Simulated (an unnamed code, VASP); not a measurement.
# MnS in two plane-wave programs, part 2 of 2

One calculation is typed for both programs; each brings its own data sets. How far apart do they land? The cell is taken from a series of runs on this material, whose earlier steps may have relaxed, scaled, displaced or heated it; both programs get it as it stands.

VASP 6.6.1 and the unnamed code.

So far: The starting structure; the unnamed code: single point, PBE.

### Step 3. VASP: single point, PBE

Level of this step: PBE, spin-polarised from an antiferromagnetic start; plane waves and PAW (Mn_pv, S) (VASP).

The same cell, functional, mesh and smearing now go to VASP, with its own data sets.

Lines of VASP's logs that name or quote its potential files are left out.

Input file INCAR:

```
SYSTEM = MnS
PREC = Accurate
ENCUT = 400
EDIFF = 1E-06
NELM = 200
ISMEAR = -1
SIGMA = 0.02
LREAL = .FALSE.
ALGO = Normal
GGA = PE
NBANDS = 102
ISPIN = 2
MAGMOM = 4.16 4.16 4.16 4.16 -4.16 -4.16 -4.16 -4.16 -0 -0 -0 -0 -0 -0 -0 -0
LASPH = .TRUE.
LMAXMIX = 4
LORBIT = 11
LWAVE = .FALSE.
LCHARG = .FALSE.
ISIF = 2
GGA_COMPAT = .FALSE.
KPAR = 4
```

Input file POSCAR:

```
MnS
1.0
    0.0000000000      5.2090000000      5.2090000000
    5.2090000000      0.0000000000      5.2090000000
    5.2090000000      5.2090000000      0.0000000000
Mn S
8 8
Direct
    0.0000000000      0.0000000000      0.0000000000
    0.5000000000      0.0000000000      0.5000000000
    0.0000000000      0.5000000000      0.5000000000
    0.5000000000      0.5000000000      0.0000000000
    0.5000000000      0.5000000000      0.5000000000
    0.0000000000      0.5000000000      0.0000000000
    0.5000000000      0.0000000000      0.0000000000
    0.0000000000      0.0000000000      0.5000000000
    0.2500000000      0.2500000000      0.2500000000
    0.7500000000      0.2500000000      0.7500000000
    0.2500000000      0.7500000000      0.7500000000
    0.7500000000      0.7500000000      0.2500000000
    0.7500000000      0.7500000000      0.7500000000
    0.2500000000      0.7500000000      0.2500000000
    0.7500000000      0.2500000000      0.2500000000
    0.2500000000      0.2500000000      0.7500000000
```

Input file KPOINTS:

```
Automatic mesh
0
Gamma
4 4 4
0 0 0
```

Potentials, in the order of the species: Mn_pv and S (PBE family, release 64).

Command:

```
mpirun -np 4 vasp_std
```

Numbers of over 12 decimals in the logs are rounded to 6 here.

Log:

```text
[banner, memory and clock lines left out]
running    4 mpi-ranks, on    1 nodes
 distrk:  each k-point on    1 cores,    4 groups
 distr:  one band on    1 cores,    1 groups

 POSCAR found type information on POSCAR MnS
 POSCAR found :  2 types and      16 ions
 LDA part: xc-table for (Slater+PW92), standard interpolation
 POSCAR, INCAR and KPOINTS ok, starting setup
 FFT: planning ... GRIDC
 FFT: planning ... GRID_SOFT
 FFT: planning ... GRID
 WAVECAR not read
 entering main loop
       N       E                     dE             d eps       ncg     rms          rms(c)
DAV:   1     0.168005071082E+04    0.16801E+04   -0.69690E+04  6176   0.136E+03
DAV:   2     0.853938196417E+02   -0.15947E+04   -0.15078E+04  5420   0.425E+02
DAV:   3    -0.109581002251E+03   -0.19497E+03   -0.18536E+03  6762   0.147E+02
DAV:   4    -0.122128978724E+03   -0.12548E+02   -0.12412E+02  6324   0.326E+01
DAV:   5    -0.122441826759E+03   -0.31285E+00   -0.31191E+00  6590   0.607E+00    0.310E+01
DAV:   6    -0.113507659909E+03    0.89342E+01   -0.80200E+01  6616   0.420E+01    0.286E+01
DAV:   7    -0.113580452903E+03   -0.72793E-01   -0.92315E+00  5902   0.167E+01    0.167E+01
DAV:   8    -0.113648177259E+03   -0.67724E-01   -0.10107E+00  6550   0.376E+00    0.864E+00
DAV:   9    -0.113610193700E+03    0.37984E-01   -0.12578E-01  6178   0.216E+00    0.924E-01
DAV:  10    -0.113620411520E+03   -0.10218E-01   -0.39043E-02  6280   0.711E-01    0.484E-01
DAV:  11    -0.113621210395E+03   -0.79887E-03   -0.23361E-03  6302   0.200E-01    0.285E-01
DAV:  12    -0.113621475695E+03   -0.26530E-03   -0.11724E-03  6104   0.931E-02    0.225E-01
DAV:  13    -0.113621625389E+03   -0.14969E-03   -0.13452E-04  5588   0.355E-02    0.980E-02
DAV:  14    -0.113621653934E+03   -0.28545E-04   -0.88980E-05  5754   0.339E-02    0.178E-02
DAV:  15    -0.113621656446E+03   -0.25112E-05   -0.13068E-05  5028   0.159E-02    0.977E-03
DAV:  16    -0.113621655829E+03    0.61702E-06   -0.26635E-07  3118   0.257E-03
   1 F= -.11362166E+03 E0= -.11362166E+03  d E =-.475319E-10  mag=     0.0000
```

OUTCAR, selected parts (step 3):

```text
ion  position               nearest neighbor table
   1  0.000  0.000  0.000-  10 2.60  11 2.60  12 2.60  14 2.60  15 2.60  16 2.60
   2  0.500  0.000  0.500-   9 2.60  11 2.60  12 2.60  13 2.60  15 2.60  16 2.60
   3  0.000  0.500  0.500-   9 2.60  10 2.60  12 2.60  13 2.60  14 2.60  16 2.60
   4  0.500  0.500  0.000-   9 2.60  10 2.60  11 2.60  13 2.60  14 2.60  15 2.60
   5  0.500  0.500  0.500-  10 2.60  11 2.60  12 2.60  14 2.60  15 2.60  16 2.60
   6  0.000  0.500  0.000-   9 2.60  11 2.60  12 2.60  13 2.60  15 2.60  16 2.60
   7  0.500  0.000  0.000-   9 2.60  10 2.60  12 2.60  13 2.60  14 2.60  16 2.60
   8  0.000  0.000  0.500-   9 2.60  10 2.60  11 2.60  13 2.60  14 2.60  15 2.60
   9  0.250  0.250  0.250-   2 2.60   3 2.60   4 2.60   6 2.60   7 2.60   8 2.60
  10  0.750  0.250  0.750-   1 2.60   3 2.60   4 2.60   5 2.60   7 2.60   8 2.60
  11  0.250  0.750  0.750-   1 2.60   2 2.60   4 2.60   5 2.60   6 2.60   8 2.60
  12  0.750  0.750  0.250-   1 2.60   2 2.60   3 2.60   5 2.60   6 2.60   7 2.60
  13  0.750  0.750  0.750-   2 2.60   3 2.60   4 2.60   6 2.60   7 2.60   8 2.60
  14  0.250  0.750  0.250-   1 2.60   3 2.60   4 2.60   5 2.60   7 2.60   8 2.60
  15  0.750  0.250  0.250-   1 2.60   2 2.60   4 2.60   5 2.60   6 2.60   8 2.60
  16  0.250  0.250  0.750-   1 2.60   2 2.60   3 2.60   5 2.60   6 2.60   7 2.60

  LATTYP: Found a face centered cubic cell.
 ALAT       =    10.4180000000

 Subroutine GETGRP returns: Found 48 space group operations
 (whereof 48 operations were pure point group operations)

The static configuration has the point symmetry O_h .

 Found     13 irreducible k-points:

   k-points           NKPTS =     13   k-points in BZ     NKDIM =     13   number of bands    NBANDS=    102

   dimension x,y,z NGX =    48 NGY =   48 NGZ =   48
   dimension x,y,z NGXF=    96 NGYF=   96 NGZF=   96

   ENCUT  =  400.0 eV  29.40 Ry    5.42 a.u.  12.01 12.01 12.01*2*pi/ulx,y,z

   NELECT =     152.0000    total number of electrons

 k-points in reciprocal lattice and weights: Automatic mesh
   0.00000000  0.00000000  0.00000000       0.016
   0.25000000  0.00000000  0.00000000       0.094
   0.25000000  0.25000000  0.25000000       0.031
   0.50000000  0.00000000  0.00000000       0.047
   0.50000000  0.50000000  0.50000000       0.016
   0.25000000  0.25000000  0.00000000       0.094
   0.50000000  0.25000000  0.00000000       0.188
   0.25000000  0.25000000 -0.25000000       0.094
   0.50000000  0.25000000  0.50000000       0.094
  -0.25000000  0.25000000  0.00000000       0.094
   0.25000000  0.25000000  0.50000000       0.094
   0.50000000  0.50000000  0.00000000       0.047
  -0.25000000  0.50000000  0.25000000       0.094

 average (electrostatic) potential at core
       1 -68.4652       2 -68.4652       3 -68.4652       4 -68.4652       5 -68.4652
       6 -68.4652       7 -68.4652       8 -68.4652       9 -85.2666      10 -85.2666
      11 -85.2666      12 -85.2666      13 -85.2666      14 -85.2666      15 -85.2666
      16 -85.2666

 E-fermi :   6.6379

 spin component 1
 k-point     1 :       0.0000    0.0000    0.0000
  band No.  band energies     occupation
    ...
     72       5.2778      1.00000
     73       5.2778      1.00000
     74       5.7364      1.00000
     75       5.7364      1.00000
     76       5.7364      1.00000
     77       7.0852      0.00000
     78       7.0852      0.00000
     79       7.0852      0.00000
     80       7.5298      0.00000
     81       7.5298      0.00000
    ...

 k-point     2 :       0.2500    0.0000    0.0000
  band No.  band energies     occupation
    ...
     72       5.5717      1.00000
     73       5.6361      1.00000
     74       5.6394      1.00000
     75       5.6394      1.00000
     76       5.8020      1.00000
     77       7.1539      0.00000
     78       7.2459      0.00000
     79       7.2459      0.00000
     80       7.4596      0.00000
     81       7.6827      0.00000
    ...

 k-point     3 :       0.2500    0.2500    0.2500
  band No.  band energies     occupation
    ...
     72       5.5939      1.00000
     73       5.5939      1.00000
     74       5.5939      1.00000
     75       5.7869      1.00000
     76       5.7869      1.00000
     77       7.0993      0.00000
     78       7.0993      0.00000
     79       7.0993      0.00000
     80       7.4965      0.00000
     81       7.4965      0.00000
    ...

 k-point     4 :       0.5000    0.0000    0.0000
  band No.  band energies     occupation
    ...
     72       5.5318      1.00000
     73       5.7353      1.00000
     74       5.7353      1.00000
     75       5.8718      1.00000
     76       5.8718      1.00000
     77       7.2759      0.00000
     78       7.2759      0.00000
     79       7.5846      0.00000
     80       7.5846      0.00000
     81       7.6669      0.00000
    ...

 k-point     5 :       0.5000    0.5000    0.5000
  band No.  band energies     occupation
    ...
     72       5.6027      1.00000
     73       5.6027      1.00000
     74       5.6027      1.00000
     75       6.2042      1.00000
     76       6.2042      1.00000
     77       7.0720      0.00000
     78       7.0720      0.00000
     79       7.0720      0.00000
     80       7.4546      0.00000
     81       7.4546      0.00000
    ...

 k-point     6 :       0.2500    0.2500    0.0000
  band No.  band energies     occupation
    ...
     72       5.2378      1.00000
     73       5.4211      1.00000
     74       5.4569      1.00000
     75       5.6619      1.00000
     76       5.6619      1.00000
     77       7.1499      0.00000
     78       7.3051      0.00000
     79       7.3051      0.00000
     80       7.4997      0.00000
     81       7.6449      0.00000
    ...

  Total       -6.5104217     -6.5104217     -6.5104217     -0.3937522     -0.3937522     -0.3937522
  in kB      -36.9000230    -36.9000230    -36.9000230     -2.2317241     -2.2317241     -2.2317241
  external PRESSURE =     -36.9000230 kB  Pullay stress =       0.0000000 kB

  energy-cutoff  :      400.00
  volume of cell :      282.68
      direct lattice vectors                 reciprocal lattice vectors
     0.000000000  5.209000000  5.209000000    -0.095987714  0.095987714  0.095987714
     5.209000000  0.000000000  5.209000000     0.095987714 -0.095987714  0.095987714
     5.209000000  5.209000000  0.000000000     0.095987714  0.095987714 -0.095987714

 POSITION                                       TOTAL-FORCE (eV/Angst)
 -----------------------------------------------------------------------------------
      0.00000      0.00000      0.00000         0.000000      0.000000      0.000000
      2.60450      5.20900      2.60450        -0.000000      0.000000      0.000000
      5.20900      2.60450      2.60450        -0.000000     -0.000000     -0.000000
      2.60450      2.60450      5.20900         0.000000     -0.000000     -0.000000
      5.20900      5.20900      5.20900        -0.000000     -0.000000     -0.000000
      2.60450      0.00000      2.60450         0.000000      0.000000     -0.000000
      0.00000      2.60450      2.60450        -0.000000      0.000000      0.000000
      2.60450      2.60450      0.00000         0.000000      0.000000     -0.000000
      2.60450      2.60450      2.60450        -0.000000      0.000000      0.000000
      5.20900      7.81350      5.20900         0.000000     -0.000000      0.000000
      7.81350      5.20900      5.20900         0.000000     -0.000000      0.000000
      5.20900      5.20900      7.81350         0.000000      0.000000      0.000000
      7.81350      7.81350      7.81350         0.000000     -0.000000      0.000000
      5.20900      2.60450      5.20900         0.000000     -0.000000      0.000000
      2.60450      5.20900      5.20900         0.000000     -0.000000      0.000000
      5.20900      5.20900      2.60450         0.000000     -0.000000      0.000000
 -----------------------------------------------------------------------------------
    total drift:                                0.000000      0.000000      0.000000

  FREE ENERGIE OF THE ION-ELECTRON SYSTEM (eV)
  ---------------------------------------------------
  free  energy   TOTEN  =      -113.6216558286 eV

  energy  without entropy=     -113.6216558285  energy(sigma->0) =     -113.62165583

 total charge
# of ion       s       p       d       tot
------------------------------------------
    1        0.209   6.157   4.948  11.314
    2        0.209   6.157   4.948  11.314
    3        0.209   6.157   4.948  11.314
    4        0.209   6.157   4.948  11.314
    5        0.209   6.157   4.948  11.314
    6        0.209   6.157   4.948  11.314
    7        0.209   6.157   4.948  11.314
    8        0.209   6.157   4.948  11.314
    9        1.326   2.404   0.000   3.731
   10        1.326   2.404   0.000   3.731
   11        1.326   2.404   0.000   3.731
   12        1.326   2.404   0.000   3.731
   13        1.326   2.404   0.000   3.731
   14        1.326   2.404   0.000   3.731
   15        1.326   2.404   0.000   3.731
   16        1.326   2.404   0.000   3.731
--------------------------------------------------
tot         12.285  68.493  39.583 120.361

 magnetization (x)
# of ion       s       p       d       tot
------------------------------------------
    1        0.019   0.015   4.166   4.200
    2        0.019   0.015   4.166   4.200
    3        0.019   0.015   4.166   4.200
    4        0.019   0.015   4.166   4.200
    5       -0.019  -0.015  -4.166  -4.200
    6       -0.019  -0.015  -4.166  -4.200
    7       -0.019  -0.015  -4.166  -4.200
    8       -0.019  -0.015  -4.166  -4.200
    9        0.000   0.000   0.000   0.000
   10        0.000   0.000   0.000   0.000
   11        0.000   0.000   0.000   0.000
   12        0.000   0.000   0.000   0.000
   13        0.000   0.000   0.000   0.000
   14        0.000   0.000   0.000   0.000
   15        0.000   0.000   0.000   0.000
   16        0.000   0.000   0.000   0.000
--------------------------------------------------
tot          0.000   0.000   0.000   0.000

[... 1 further part left out ...]
```

The run ends at a pressure of -3.69 GPa.

### Step 4. Side by side

Known differences besides the potentials themselves: VASP starts from the moments at which the unnamed code ended; the data sets hold 168 valence electrons in the unnamed code (on PAW files that the input asks for by source) and 152 in VASP; the cutoff is 720 eV in the unnamed code and 400 eV in VASP; site moments are counted in spheres of each program's own size. Total energies have different zeros and are not compared.

The two programs side by side:

| quantity | unnamed code | VASP | difference |
| --- | --- | --- | --- |
| gap on the k mesh (eV) | 0.873 | 0.868 | +0.005 |
| moment on Mn1 (μB) | 4.16 | 4.20 | -0.04 |
| moment on Mn2 (μB) | 4.16 | 4.20 | -0.04 |
| moment on Mn3 (μB) | 4.16 | 4.20 | -0.04 |
| moment on Mn4 (μB) | 4.16 | 4.20 | -0.04 |
| moment on Mn5 (μB) | -4.16 | -4.20 | +0.04 |
| moment on Mn6 (μB) | -4.16 | -4.20 | +0.04 |
| moment on Mn7 (μB) | -4.16 | -4.20 | +0.04 |
| moment on Mn8 (μB) | -4.16 | -4.20 | +0.04 |

A gap on the mesh is an upper bound, since the band edges may lie between its points.

### Step 5. Results

```yaml
difference_in_gap_on_the_k_mesh_single_point_pbe: 0.0055 eV
```

What this shows: The difference in gap on the k mesh is 0.0055 eV (single point, PBE), within the 0.08 eV picked in this series as the mark of a large difference. The data sets hold unlike numbers of valence electrons (168 in the unnamed code and 152 in VASP), so part of the differences may come from the potentials. How closely two codes agree says nothing of how well the functional describes the real material.

[Lines on the potential files, build, host, timing and source positions are cut from VASP's logs without a mark.]

[Logs are printed without paths, hosts, clocks, repeated set-up lines and the standing remarks that a program may print on its own settings, such as how far it seeks lower states.]

[Hosts, paths, dates, database ids (printed as entryN), source tags and the programs' standing remarks are cut or masked in the printed files.]

[VASP runs that did not converge can be left out without a line of their own.]
